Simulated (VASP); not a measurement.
# ZrCu (Pm-3m) in VASP: relaxation of cell and atoms with r2SCAN

Aim: the relaxation of cell and atoms of ZrCu with r2SCAN.

All numbers are computed with VASP 6.6.1; they aren't measurements. Logs are shortened: lines on timing, memory, paths and dates and some standing lists are left out, and cuts for length are marked.

### Step 1. The cell of the first run

It takes space group Pm-3m (No. 221, cubic). The conventional cell has a = 3.253 Å, b = 3.253 Å, c = 3.253 Å, α = 90.00°, β = 90.00°, γ = 90.00°. Within 3.7 Å of Zr (site symmetry m-3m) lie 8 Cu at 2.82 Å and 6 Zr at 3.25 Å. Cu (site symmetry m-3m) has 8 Zr at 2.82 Å and 6 Cu at 3.25 Å within 3.7 Å.

### Step 2. Relaxation of cell and atoms, r2SCAN

Input file POSCAR:

```
ZrCu
1.0
    3.2526642500      0.0000000000      0.0000000000
    0.0000000000      3.2526642500      0.0000000000
    0.0000000000      0.0000000000      3.2526642500
Zr Cu
1 1
Direct
    0.5000000000      0.5000000000      0.5000000000
    0.0000000000      0.0000000000      0.0000000000
```

Input file INCAR.step1:

```
SYSTEM = ZrCu
PREC     = Accurate       ! precision mode
ENCUT    = 600            ! plane-wave cutoff, eV
ISMEAR   = 0              ! smearing method
SIGMA    = 0.1            ! smearing width, eV
LREAL    = .False.        ! projectors in reciprocal space
LASPH    = .True.         ! aspherical terms in the spheres
NELM     = 100            ! most SCF steps
GGA      = PE             ! functional
ALGO     = Normal         ! electronic algorithm
EDIFF    = 1E-4           ! SCF threshold, eV
LWAVE    = .True.         ! write WAVECAR
LCHARG   = .False.        ! write CHGCAR
```

Input file INCAR.step2:

```
SYSTEM = ZrCu
PREC     = Accurate       ! precision mode
ENCUT    = 600            ! plane-wave cutoff, eV
EDIFF    = 1E-6           ! SCF threshold, eV
ISMEAR   = 0              ! smearing method
SIGMA    = 0.1            ! smearing width, eV
LREAL    = .False.        ! projectors in reciprocal space
LASPH    = .True.         ! aspherical terms in the spheres
NELM     = 100            ! most SCF steps
ALGO     = Normal         ! electronic algorithm
ISIF     = 3              ! what is computed and relaxed
LWAVE    = .False.        ! write WAVECAR
LCHARG   = .False.        ! write CHGCAR
METAGGA  = R2SCAN         ! meta-GGA
LMIXTAU  = .True.       
IBRION   = 2              ! ionic algorithm
NSW      = 100            ! ionic steps
EDIFFG   = -0.005         ! ionic threshold
ISTART   = 1
```

Input file KPOINTS:

```
regular mesh
0
Gamma
  14 14 14
  0 0 0
```

Potentials or basis: VASP PAW PBE potentials, release 64 (Zr_sv, Cu).

Run with:

```
> cat potpaw_PBE.64/Zr_sv/POTCAR potpaw_PBE.64/Cu/POTCAR > POTCAR
> cp INCAR.step1 INCAR
> mpirun -np 1 vasp_std > vasp.out
> cp INCAR.step2 INCAR
> mpirun -np 1 vasp_std > vasp.out
```

OUTCAR:

```text
SYSTEM = ZrCu
   PREC = Accurate
   ENCUT = 600
   EDIFF = 1E-6
   ISMEAR = 0
   LREAL = .False.
   LASPH = .True.
   NELM = 100
   ISIF = 3
   METAGGA = R2SCAN
   IBRION = 2
   NSW = 100
   EDIFFG = -0.005
   ISTART = 1

 ion  position               nearest neighbor table
   1  0.500  0.500  0.500-   2 2.82   2 2.82   2 2.82   2 2.82   2 2.82   2 2.82   2 2.82   2 2.82

   2  0.000  0.000  0.000-   1 2.82   1 2.82   1 2.82   1 2.82   1 2.82   1 2.82   1 2.82   1 2.82

  LATTYP: Found a simple cubic cell.
 ALAT       =     3.2526642500

  Lattice vectors:

 A1 = (   3.2526642500,   0.0000000000,   0.0000000000)
 A2 = (   0.0000000000,   3.2526642500,   0.0000000000)
 A3 = (   0.0000000000,   0.0000000000,   3.2526642500)

Analysis of symmetry for initial positions (statically):
=====================================================================
 Subroutine PRICEL returns:
 Original cell was already a primitive cell.

 Routine SETGRP: Setting up the symmetry group for a
 simple cubic supercell.

 Subroutine GETGRP returns: Found 48 space group operations
 (whereof 48 operations were pure point group operations)
 out of a pool of 48 trial point group operations.

The static configuration has the point symmetry O_h .

Analysis of symmetry for dynamics (positions and initial velocities):
=====================================================================
 Subroutine PRICEL returns:
 Original cell was already a primitive cell.

 Routine SETGRP: Setting up the symmetry group for a
 simple cubic supercell.

 Subroutine GETGRP returns: Found 48 space group operations
 (whereof 48 operations were pure point group operations)
 out of a pool of 48 trial point group operations.

The dynamic configuration has the point symmetry O_h .

 Subroutine INISYM returns: Found 48 space group operations
 (whereof 48 operations are pure point group operations),
 and found     1 'primitive' translations

----------------------------------------------------------------------------------------

                                     Primitive cell

  volume of cell :      34.4126

  direct lattice vectors                    reciprocal lattice vectors
     3.252664250  0.000000000  0.000000000     0.307440278  0.000000000  0.000000000
     0.000000000  3.252664250  0.000000000     0.000000000  0.307440278  0.000000000
     0.000000000  0.000000000  3.252664250     0.000000000  0.000000000  0.307440278

  length of vectors
     3.252664250  3.252664250  3.252664250     0.307440278  0.307440278  0.307440278

  position of ions in fractional coordinates (direct lattice)
     0.500000000  0.500000000  0.500000000
     0.000000000  0.000000000  0.000000000

  ion indices of the primitive-cell ions
   primitive index   ion index
                 1           1
                 2           2

----------------------------------------------------------------------------------------

 KPOINTS: regular mesh

Automatic generation of k-mesh.
 Grid dimensions read from file:
 generate k-points for:   14   14   14

 Generating k-lattice:

  Cartesian coordinates                     Fractional coordinates (reciprocal lattice)
     0.021960020  0.000000000  0.000000000     0.071428571  0.000000000  0.000000000
     0.000000000  0.021960020  0.000000000     0.000000000  0.071428571  0.000000000
     0.000000000  0.000000000  0.021960020     0.000000000  0.000000000  0.071428571

  Length of vectors
     0.021960020  0.021960020  0.021960020

  Shift w.r.t. Gamma in fractional coordinates (k-lattice)
     0.000000000  0.000000000  0.000000000

 Subroutine IBZKPT returns following result:
 ===========================================

 Found    120 irreducible k-points:

 Following reciprocal coordinates:
            Coordinates               Weight
  0.000000  0.000000  0.000000      1.000000
  0.071429  0.000000  0.000000      6.000000
  0.142857  0.000000  0.000000      6.000000
  0.214286  0.000000  0.000000      6.000000
  0.285714  0.000000  0.000000      6.000000
  0.357143  0.000000  0.000000      6.000000
[... 16 lines left out ...]
  0.285714  0.214286  0.000000     24.000000
  0.357143  0.214286  0.000000     24.000000
 [... further k-points ...]
   k-points           NKPTS =    120   k-points in BZ     NKDIM =    120   number of bands    NBANDS=     15
   number of dos      NEDOS =    301   number of ions     NIONS =      2
   total plane-waves  NPLWV =  21952
   dimension x,y,z NGX =    28 NGY =   28 NGZ =   28
   dimension x,y,z NGXF=    56 NGYF=   56 NGZF=   56
   ions per type =               1   1
   NGX,Y,Z   is equivalent  to a cutoff of  14.31, 14.31, 14.31 a.u.
   NGXF,Y,Z  is equivalent  to a cutoff of  28.62, 28.62, 28.62 a.u.
 SYSTEM =  ZrCu
   PREC   = accura    normal or accurate (medium, high low for compatibility)
   ISTART =      1    job   : 0-new  1-cont  2-samecut
   ICHARG =      0    charge: 1-file 2-atom 10-const
   ISPIN  =      1    spin polarized calculation?
   LNONCOLLINEAR =      F non collinear calculations
   LSORBIT =      F    spin-orbit coupling
   LASPH  =      T    aspherical Exc in radial PAW
   ENCUT  =  600.0 eV  44.10 Ry    6.64 a.u.   6.50  6.50  6.50*2*pi/ulx,y,z
   NELM   =    100;   NELMIN=  2; NELMDL=  0     # of ELM steps
   EDIFF  = 0.1E-05   stopping-criterion for ELM
   LREAL  =      F    real-space projection
   EDIFFG = -.5E-02   stopping-criterion for IOM
   NSW    =    100    number of steps for IOM
   IBRION =      2    ionic relax: 0-MD 1-quasi-New 2-CG
   NFREE  =      1    steps in history (QN), initial steepest desc. (CG)
   ISIF   =      3    stress and relaxation
   ISYM   =      2    0-nonsym 1-usesym 2-fastsym
   POTIM  = 0.5000    time-step for ionic-motion
   TEBEG  =    0.0;   TEEND  =   0.0 temperature during run
   PSTRESS=    0.0 pullay stress
   NELECT =      23.0000    total number of electrons
   NUPDOWN=      -1.0000    fix difference up-down
   EMIN   =  10.00;   EMAX   =-10.00  energy-range for DOS
   EFERMI =   0.00;   METHOD = LEGACY
   ISMEAR =     0;   SIGMA  =   0.10  broadening in eV -4-tet -1-fermi 0-gaus
   EFERMI_NEDOS =   21; number of points for ismear=-14 and -15
   IALGO  =     38    algorithm
   IMIX   =      4    mixing-type and parameters
     AMIX     =   0.40;   BMIX     =  1.00
     AMIX_MAG =   1.60;   BMIX_MAG =  1.00
  volume/ion in A,a.u.               =      17.21       116.11
  Fermi-wavevector in a.u.,A,eV,Ry     =   1.431347  2.704853 27.874986  2.048754
  Thomas-Fermi vector in A             =   2.551093
   LORBIT       =      0    0 simple, 1 ext, 2 COOP (PROOUT), +10 PAW based schemes
   METAGGA = R2SCAN    functional components
   LHFCALC =     F    Hartree Fock is set to
   AEXX    =    0.0000 exact exchange contribution
   IVDW    =     0    specifies the selected vdW correction
   LEPSILON=     F    determine dielectric tensor
   LRPA    =     F    only Hartree local field effects (RPA)
 conjugate gradient relaxation of ions
 non-spin polarized calculation
 Gauss-broadening in eV      SIGMA  =   0.10
  energy-cutoff  :      600.00
  volume of cell :       34.41
 maximum number of plane-waves:      1189
 NGX is ok and might be reduce to    28
   NGX = 13   NGY = 13   NGZ = 13

--------------------------------------- Ionic step        1  -------------------------------------------

 number of electron      23.0000015 magnetization

 Free energy of the ion-electron system (eV)
  ---------------------------------------------------
  ext. energy  EPLUGINS =         0.00000000
  ---------------------------------------------------
  free energy    TOTEN  =       -33.77341338 eV

  energy without entropy =      -33.75992606  energy(sigma->0) =      -33.76666972

------------------------ aborting loop because EDIFF is reached ----------------------------------------

  FORCE on cell =-STRESS in cart. coord.  units (eV):
  Direction    XX          YY          ZZ          XY          YZ          ZX
  --------------------------------------------------------------------------------------
  -------------------------------------------------------------------------------------
  Total        0.0477164      0.0477164      0.0477164      0.0000000     -0.0000000      0.0000000
  in kB        2.2215719      2.2215719      2.2215719      0.0000000     -0.0000000      0.0000000
  external PRESSURE =       2.2215719 kB  Pullay stress =       0.0000000 kB
[... 93 lines left out ...]
  energy  without entropy=      -33.7599370666  energy(sigma->0) =      -33.76670883

--------------------------------------- Ionic step        4  -------------------------------------------

 number of electron      23.0000015 magnetization

 Free energy of the ion-electron system (eV)
  ---------------------------------------------------
  ext. energy  EPLUGINS =         0.00000000
  ---------------------------------------------------
  free energy    TOTEN  =       -33.77347431 eV

  energy without entropy =      -33.75995087  energy(sigma->0) =      -33.76671259

 E-fermi :   8.6938     XC(G=0): -12.7155

 val. band max:        8.6729623381   @ k =   0.1429   0.0714   0.0714
 cond. band min:       8.6997383069   @ k =   0.3571   0.2143   0.2143
 fundamental gap:      0.0267759687
 Fermi energy:         8.6938170321

 k-point     1 :       0.0000    0.0000    0.0000
  band No.  band energies     occupation
      1     -41.8752      2.00000
      2     -18.9840      2.00000
      3     -18.9840      2.00000
      4     -18.9840      2.00000
      5       1.0843      2.00000
      6       4.3589      2.00000
      7       4.3589      2.00000
      8       5.5525      2.00000
      9       5.5525      2.00000
     10       5.5525      2.00000
     11       8.6130      1.74680
     12       8.6130      1.74680
     13      12.9499      0.00000
     14      12.9499      0.00000
     15      12.9499      0.00000
[... 397 lines left out ...]
 k-point    24 :       0.3571    0.2143    0.0000
  band No.  band energies     occupation
      1     -41.8233      2.00000
      2     -19.3686      2.00000
      3     -19.1380      2.00000
      4     -18.9317      2.00000
      5       3.6418      2.00000
      6       4.7854      2.00000
      7       5.2230      2.00000
      8       5.3364      2.00000
      9       5.5186      2.00000
     10       5.6066      2.00000
     11       7.6793      2.00000
     12       8.8385      0.04078
     13       9.8286      0.00000
     14      10.7479      0.00000
     15      12.2659      0.00000

 [... further k-points ...]
[... 5 lines left out ...]
  --------------------------------------------------------------------------------------
  -------------------------------------------------------------------------------------
  Total       -0.0001722     -0.0001722     -0.0001722      0.0000000     -0.0000000      0.0000000
  in kB       -0.0080069     -0.0080069     -0.0080069      0.0000000     -0.0000000      0.0000000
  external PRESSURE =      -0.0080069 kB  Pullay stress =       0.0000000 kB
[... 17 lines left out ...]
  FREE ENERGIE OF THE ION-ELECTRON SYSTEM (eV)
  ---------------------------------------------------
  free  energy   TOTEN  =       -33.7734743095 eV

  energy  without entropy=      -33.7599508671  energy(sigma->0) =      -33.76671259

 reached required accuracy - stopping structural energy minimisation
```

It took 8.4 min on 1 thread of AMD EPYC 9R45 (Zen 5), shared host; peak memory 0.21 GiB.

Results:

```
Free energy                            : -33.7735 eV
Relaxed volume                         : 17.23 Å³/atom
Relaxed cell                           : a = 3.254 Å, b = 3.254 Å, c = 3.254 Å, α = 90.00°, β = 90.00°, γ = 90.00°
Space group after relaxing (to 0.05 Å) : Pm-3m (No. 221)
Energy gained by relaxing              : 0.0 meV/atom
Ionic steps                            : 4
Pressure after relaxing                : 0.0 GPa
```

Final structure:
```
Zr Cu
1.0
     3.25432    0.00000    0.00000
     0.00000    3.25432    0.00000
     0.00000    0.00000    3.25432
Zr Cu
1 1
Cartesian
  1.6272 1.6272 1.6272
  0.0000 0.0000 0.0000
```

Caveat: the PAW data sets were made with another functional, which shifts forces and pressure a little.
